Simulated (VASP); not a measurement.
# Interstitial B in a supercell of Ta2N, part 2 of 2

Aim: the formation energy and local structure of interstitial B in Ta2N. The start is a computed cell from the Materials Project.

VASP 6.6.1, plane waves and PAW; the level of theory is named at each step.

So far. Step 6 (Reference Ta): The run ended after 3 ionic steps, 0.000 eV below its first step, once forces and stress met EDIFFG = -0.02. Step 6 (Reference Ta): Energy at zero smearing: -11.86709 eV.

## (7) The defect cell

This step: PBE; plane waves and PAW (Ta, N, B) (VASP 6.6.1).

System of this step: Ta24BN12. The cell holds 37 atoms: 24 Ta, 12 N and 1 B. Its edges and angles: a = 7.241 Å, b = 7.241 Å, c = 17.245 Å, α = 124.1°, β = 124.1°, γ = 96.3°. It derives from Ta2N. Nearest the centre at fractional (0.250, 0.250, 0.000): B37 at 0.00 Å, Ta11 at 2.15 Å, Ta24 at 2.15 Å, Ta13 at 2.15 Å, Ta10 at 2.15 Å, Ta1 at 2.15 Å, Ta22 at 2.15 Å, N25 at 2.42 Å.

The host is treated as a metal, since its gap is under 0.3 eV or closed. The run keeps 4 symmetry operations, which cuts the number of k-points but bars distortions that break them. The atoms relax at the host's fixed cell.

The input, INCAR:

```
SYSTEM = Ta24BN12
PREC = Normal
ENCUT = 400
EDIFF = 1E-05
NELM = 120
ISMEAR = 1
SIGMA = 0.2
LREAL = Auto
ALGO = Fast
GGA = PE
NBANDS = 120
LASPH = .TRUE.
LORBIT = 11
LWAVE = .FALSE.
LCHARG = .TRUE.
KPAR = 4
IBRION = 2
NSW = 50
ISIF = 2
EDIFFG = -0.03
POTIM = 0.4
MAXMIX = 40
ISYM = 2
```

The input, POSCAR:

```
Ta24BN12
1.0
   -4.6697912147      2.6961052148      4.8321677072
    4.6697912147     -2.6961052148      4.8321677072
    4.6697912145      8.0883156444    -14.4965031216
Ta N B
24 12 1
Direct
    0.4606602900      0.2939936200      0.1666666700
    0.9606602900      0.7939936200      0.1666666700
    0.9606602900      0.2939936200      0.3333333300
    0.4606602900      0.7939936200      0.3333333300
    0.4606602900      0.2939936200      0.5000000000
    0.9606602900      0.7939936200      0.5000000000
    0.9606602900      0.2939936200      0.6666666700
    0.4606602900      0.7939936200      0.6666666700
    0.4606602900      0.2939936200      0.8333333300
    0.9606602900      0.7939936200      0.8333333300
    0.9606602900      0.2939936200      0.0000000000
    0.4606602900      0.7939936200      0.0000000000
    0.5393397100      0.7060063800      0.1666666700
    0.0393397100      0.2060063800      0.1666666700
    0.0393397100      0.7060063800      0.3333333300
    0.5393397100      0.2060063800      0.3333333300
    0.5393397100      0.7060063800      0.5000000000
    0.0393397100      0.2060063800      0.5000000000
    0.0393397100      0.7060063800      0.6666666700
    0.5393397100      0.2060063800      0.6666666700
    0.5393397100      0.7060063800      0.8333333300
    0.0393397100      0.2060063800      0.8333333300
    0.0393397100      0.7060063800      0.0000000000
    0.5393397100      0.2060063800      0.0000000000
    0.0000000000      0.0000000000      0.0000000000
    0.5000000000      0.5000000000      0.0000000000
    0.5000000000      0.0000000000      0.1666666700
    0.0000000000      0.5000000000      0.1666666700
    0.0000000000      0.0000000000      0.3333333300
    0.5000000000      0.5000000000      0.3333333300
    0.5000000000      0.0000000000      0.5000000000
    0.0000000000      0.5000000000      0.5000000000
    0.0000000000      0.0000000000      0.6666666700
    0.5000000000      0.5000000000      0.6666666700
    0.5000000000      0.0000000000      0.8333333300
    0.0000000000      0.5000000000      0.8333333300
    0.2500000000      0.2500000000      0.0000000000
```

The input, KPOINTS:

```
Automatic mesh
0
Gamma
5 5 5
0 0 0
```

Potentials, in the order of the species: Ta, N and B (PBE family, release 64).

Launch:

```sh
$ mpirun -np 4 vasp_std
```

Elapsed: 46 min, on 4 MPI ranks of Intel Xeon Platinum 8259CL at 2.50GHz (Skylake/Cascade Lake), shared host; peak memory 4.3 GiB; 3.1 h of CPU time.

The run keeps the 4 symmetry operations of its start, so it cannot find a distortion of lower symmetry.

The steps of the relaxation:

| step | energy less that of the first step (eV) | largest force (eV/Å) |
| --- | --- | --- |
| 1 | 0.0000 | 1.8834 |
| 2 | -0.2826 | 0.6977 |
| 3 | -0.3028 | 0.4311 |
| 4 | -0.3644 | 0.3037 |
| 5 | -0.3783 | 0.3168 |
| 6 | -0.4016 | 0.0766 |
| 7 | -0.4031 | 0.0899 |
| 8 | -0.4065 | 0.0374 |
| 9 | -0.4067 | 0.0529 |
| 10 | -0.4073 | 0.0156 |

The atoms that moved most (Å):

```
atom      dx      dy      dz  length
 N25  -0.007   0.004  -0.159   0.159
 N26   0.007  -0.004   0.159   0.159
Ta11  -0.011   0.006  -0.047   0.049
Ta24   0.011  -0.006   0.047   0.049
Ta10  -0.001  -0.018  -0.042   0.046
Ta13   0.001   0.018   0.042   0.046
 Ta1   0.015   0.010  -0.042   0.046
Ta22  -0.015  -0.010   0.042   0.046
```

The relaxed structure:

```xyz
37
Lattice="-4.6698 2.6961 4.8322 4.6698 -2.6961 4.8322 4.6698 8.0883 -14.4965" Properties=species:S:1:pos:R:3 pbc="T T T"
Ta    0.0153    1.8078    1.1883
Ta   -0.0029    1.8213    6.0859
Ta   -1.5508    4.4967    1.2371
Ta    3.1156    1.8151    1.2457
Ta    1.5568    4.5011   -3.5977
Ta    1.5501    4.4896    1.2345
Ta    0.0001    7.1830   -3.5951
Ta    4.6557    4.4826   -3.5864
Ta    3.0910    7.1801   -8.4106
Ta    3.1119    7.1712   -3.6439
Ta   -3.1241    1.8037    6.0153
Ta    1.5556   -0.8981    6.0928
Ta    1.5579    0.9171    3.6439
Ta    1.5788    0.9082   -1.2537
Ta    4.6839    0.9096   -1.2457
Ta   -0.0001    3.6014   -1.2371
Ta    3.1197    3.5987   -1.2345
Ta    3.1130    3.5872   -6.0666
Ta    6.2240    3.5772   -6.0779
Ta    1.5508    6.2877   -6.0693
Ta    4.6727    6.2670   -6.0859
Ta    4.6545    6.2805  -10.8526
Ta    3.1142   -1.7980    3.5716
Ta   -1.5457    0.8924    3.6491
N    -0.0072    0.0042   -0.1591
N     0.0072   -0.0042    4.9913
N    -1.5551    2.6987    0.0000
N     3.1307    0.0303    0.0000
N     1.5611    2.7164   -4.8078
N     1.5720    2.7101   -0.0244
N    -0.0086    5.3774   -4.8322
N     4.6784    2.7110   -4.8322
N     3.0978    5.3782   -9.6399
N     3.1087    5.3719   -4.8566
N     1.5391    8.0580   -9.6643
N     6.2249    5.3897   -9.6643
B     0.0000    0.0000    2.4161
```

Numbers from this step:

| Quantity | Value |
| --- | --- |
| electronic cycles | 79 |
| electrons | 183 |
| free energy (TOTEN) | -420.0041 eV |
| energy at zero smearing | -420.0064 eV |
| Fermi energy | 7.909 eV |

Valence density in the ab plane at fractional z = 0.000, through the centre, with atoms of Ta and N and B within 0.45 Å of it. It is the smooth field of the valence electrons, not physical close to the nuclei.

Ten steps, logarithmic in the rise over the least value, from '_' (0.2 e/Å³) to '@' (3.6 e/Å³), each cell a mean:
```
@@%%++::....::::::----------::::--**%%@@
%%**==::....::----====------::::::++##%%
**++--......::--====--==--::::....--++**
======::....::======--==--::..____..--==
======--::::--========--::..______..::==
======--::::::========--::______..::--==
--====--......::==++++==--..__..::--====
====--::......::==**####++--..::::----==
------::......--**%%@@@@##==::::::------
--::::::::::::==##@@@@@@##==::::::------
--::::::::::::--**%%@@%%**--::::::::----
----------==----==**##**==::....::------
========++++++==--======--::....::====--
--==++++******++==========--::::--======
====++****++**++++==========::::--======
====++****++**++++======++==::::--======
==--==++++**++======--======::..::--====
++==--========----====----::......::==++
%%**==--------::::--------::::..::==**%%
@@%%++--::::::::::::------::::::--++%%@@
```
Columns run along a (7.2 Å), rows up along b (7.2 Å). Atoms in or near the plane, at fractional coordinates: Ta at (0.96, 0.29), Ta at (0.46, 0.80), Ta at (0.04, 0.70), Ta at (0.54, 0.21), N at (0.98, 0.98), N at (0.52, 0.52), B at (0.25, 0.25).

The run ended after 10 ionic steps, 0.407 eV below its first step, once the forces on the free atoms met EDIFFG = -0.03.

B is held at its start by the symmetry kept, and its nearest atoms are 6 Ta at 2.17 to 2.19 Å.

## (8) Formation energies

This step: point defect, PBE; plane waves and PAW (VASP 6.6.1).

No new run; the numbers come from the runs before.

Numbers from this step:

```yaml
formation_energy_of_the_neutral_defect: 0.8189 eV
host_formation_enthalpy: -0.8212 eV/atom
```

Formation energy:

| formation energy (eV) | largest move (Å) |
| --- | --- |
| 0.8189 | 0.1593 |

E_f is E(defect cell) less E(perfect cell), corrected for the atoms exchanged with their references.

References, in eV an atom: B -6.705 (crystal R-3m), N -8.312 (N2 molecule) and Ta -11.867 (crystal Im-3m). They were run at the supercell's cutoff and functional, without U, and count each element from its own phase.

## (9) Defect, other settings

This step: PBE; plane waves and PAW (Ta, N, B) (VASP 6.6.1).

The run is repeated with some settings moved, to see what they change.

The input, INCAR:

```
SYSTEM = Ta24BN12
PREC = Normal
ENCUT = 400
EDIFF = 1E-05
NELM = 120
ISMEAR = -5
SIGMA = 0.01
LREAL = Auto
ALGO = Fast
GGA = PE
NBANDS = 120
LASPH = .TRUE.
LORBIT = 11
LWAVE = .FALSE.
LCHARG = .FALSE.
KPAR = 4
ISYM = 0
```

The input, POSCAR:

```
Ta24BN12
1.0
   -4.6697912147      2.6961052148      4.8321677072
    4.6697912147     -2.6961052148      4.8321677072
    4.6697912145      8.0883156444    -14.4965031216
Ta N B
24 12 1
Direct
    0.4582157504      0.2930448638      0.1684487137
    0.9674931598      0.7981456941      0.1687303528
    0.9619427179      0.2959064012      0.3339441044
    0.4655055457      0.7975928617      0.3351002285
    0.4624750163      0.2951330425      0.5007124043
    0.9603378035      0.7929958298      0.4992875957
    0.9601103946      0.2940740780      0.6660558956
    0.4602048502      0.7922921663      0.6648997715
    0.4613021113      0.2919546456      0.8312696472
    0.9528696194      0.7876987328      0.8315512863
    0.9569222735      0.2879161298      0.0000000000
    0.4638735013      0.7970018323      0.0000000000
    0.5471303806      0.7123012672      0.1684487137
    0.0386978887      0.2080453544      0.1687303528
    0.0397951498      0.7077078337      0.3351002285
    0.5398896054      0.2059259220      0.3339441044
    0.5396621965      0.7070041702      0.5007124043
    0.0375249837      0.2048669575      0.4992875957
    0.0344944543      0.7024071383      0.6648997715
    0.5380572821      0.2040935988      0.6660558956
    0.5325068402      0.7018543059      0.8312696472
    0.0417842496      0.2069551362      0.8315512863
    0.0361264987      0.7029981677      0.0000000000
    0.5430777265      0.2120838702      0.0000000000
    0.9843107490      0.9827675537      0.0000000000
    0.5156892510      0.5172324463      0.0000000000
    0.5004720786      0.0004720786      0.1669813891
    0.0056149697      0.5056149697      0.1704099831
    0.0062945260      0.0051297517      0.3354576234
    0.5000783542      0.5012431286      0.3354576234
    0.4972443255      0.9972443255      0.4981628837
    0.0027556745      0.5027556745      0.5018371163
    0.9999216458      0.9987568714      0.6645423766
    0.4937054740      0.4948702483      0.6645423766
    0.4943850303      0.9943850303      0.8295900169
    0.9995279214      0.4995279214      0.8330186109
    0.2500000000      0.2500000000      0.0000000000
```

The input, KPOINTS:

```
Automatic mesh
0
Monkhorst-Pack
5 5 5
0 0 0
```

Launch:

```sh
$ mpirun -np 4 vasp_std
```

It took 16 min on 4 MPI ranks; peak memory 5.7 GiB.

The run was stopped at its time limit, and its numbers are not used.

## (10) What came out

```
formation energy at charge 0 : 0.819 eV
host formation enthalpy      : -0.821 eV/atom
```

What this shows: Interstitial B costs 0.82 eV at the one site run, which need not be the lowest, with every exchanged atom at the energy of its element. B is held at its start by the symmetry kept, and its nearest atoms are 6 Ta at 2.17 to 2.19 Å. With metallic smearing the value can move by tenths of an eV with the k mesh. The supercell of 36 atoms is small, so interactions between images remain.

[Lines on the potential files, build, host, timing and source positions are cut from VASP's logs without a mark.]

[Logs are printed without paths, hosts, clocks, repeated set-up lines and the standing remarks that a program may print on its own settings, such as how far it seeks lower states.]

[Hosts, paths, dates, database ids (printed as entryN), source tags and the programs' standing remarks are cut or masked in the printed files.]

[Runs that stopped without an error message from VASP are left out.]

[In band tables of VASP the shares of atoms and orbitals are scaled to a sum of 1 inside the atoms' spheres.]
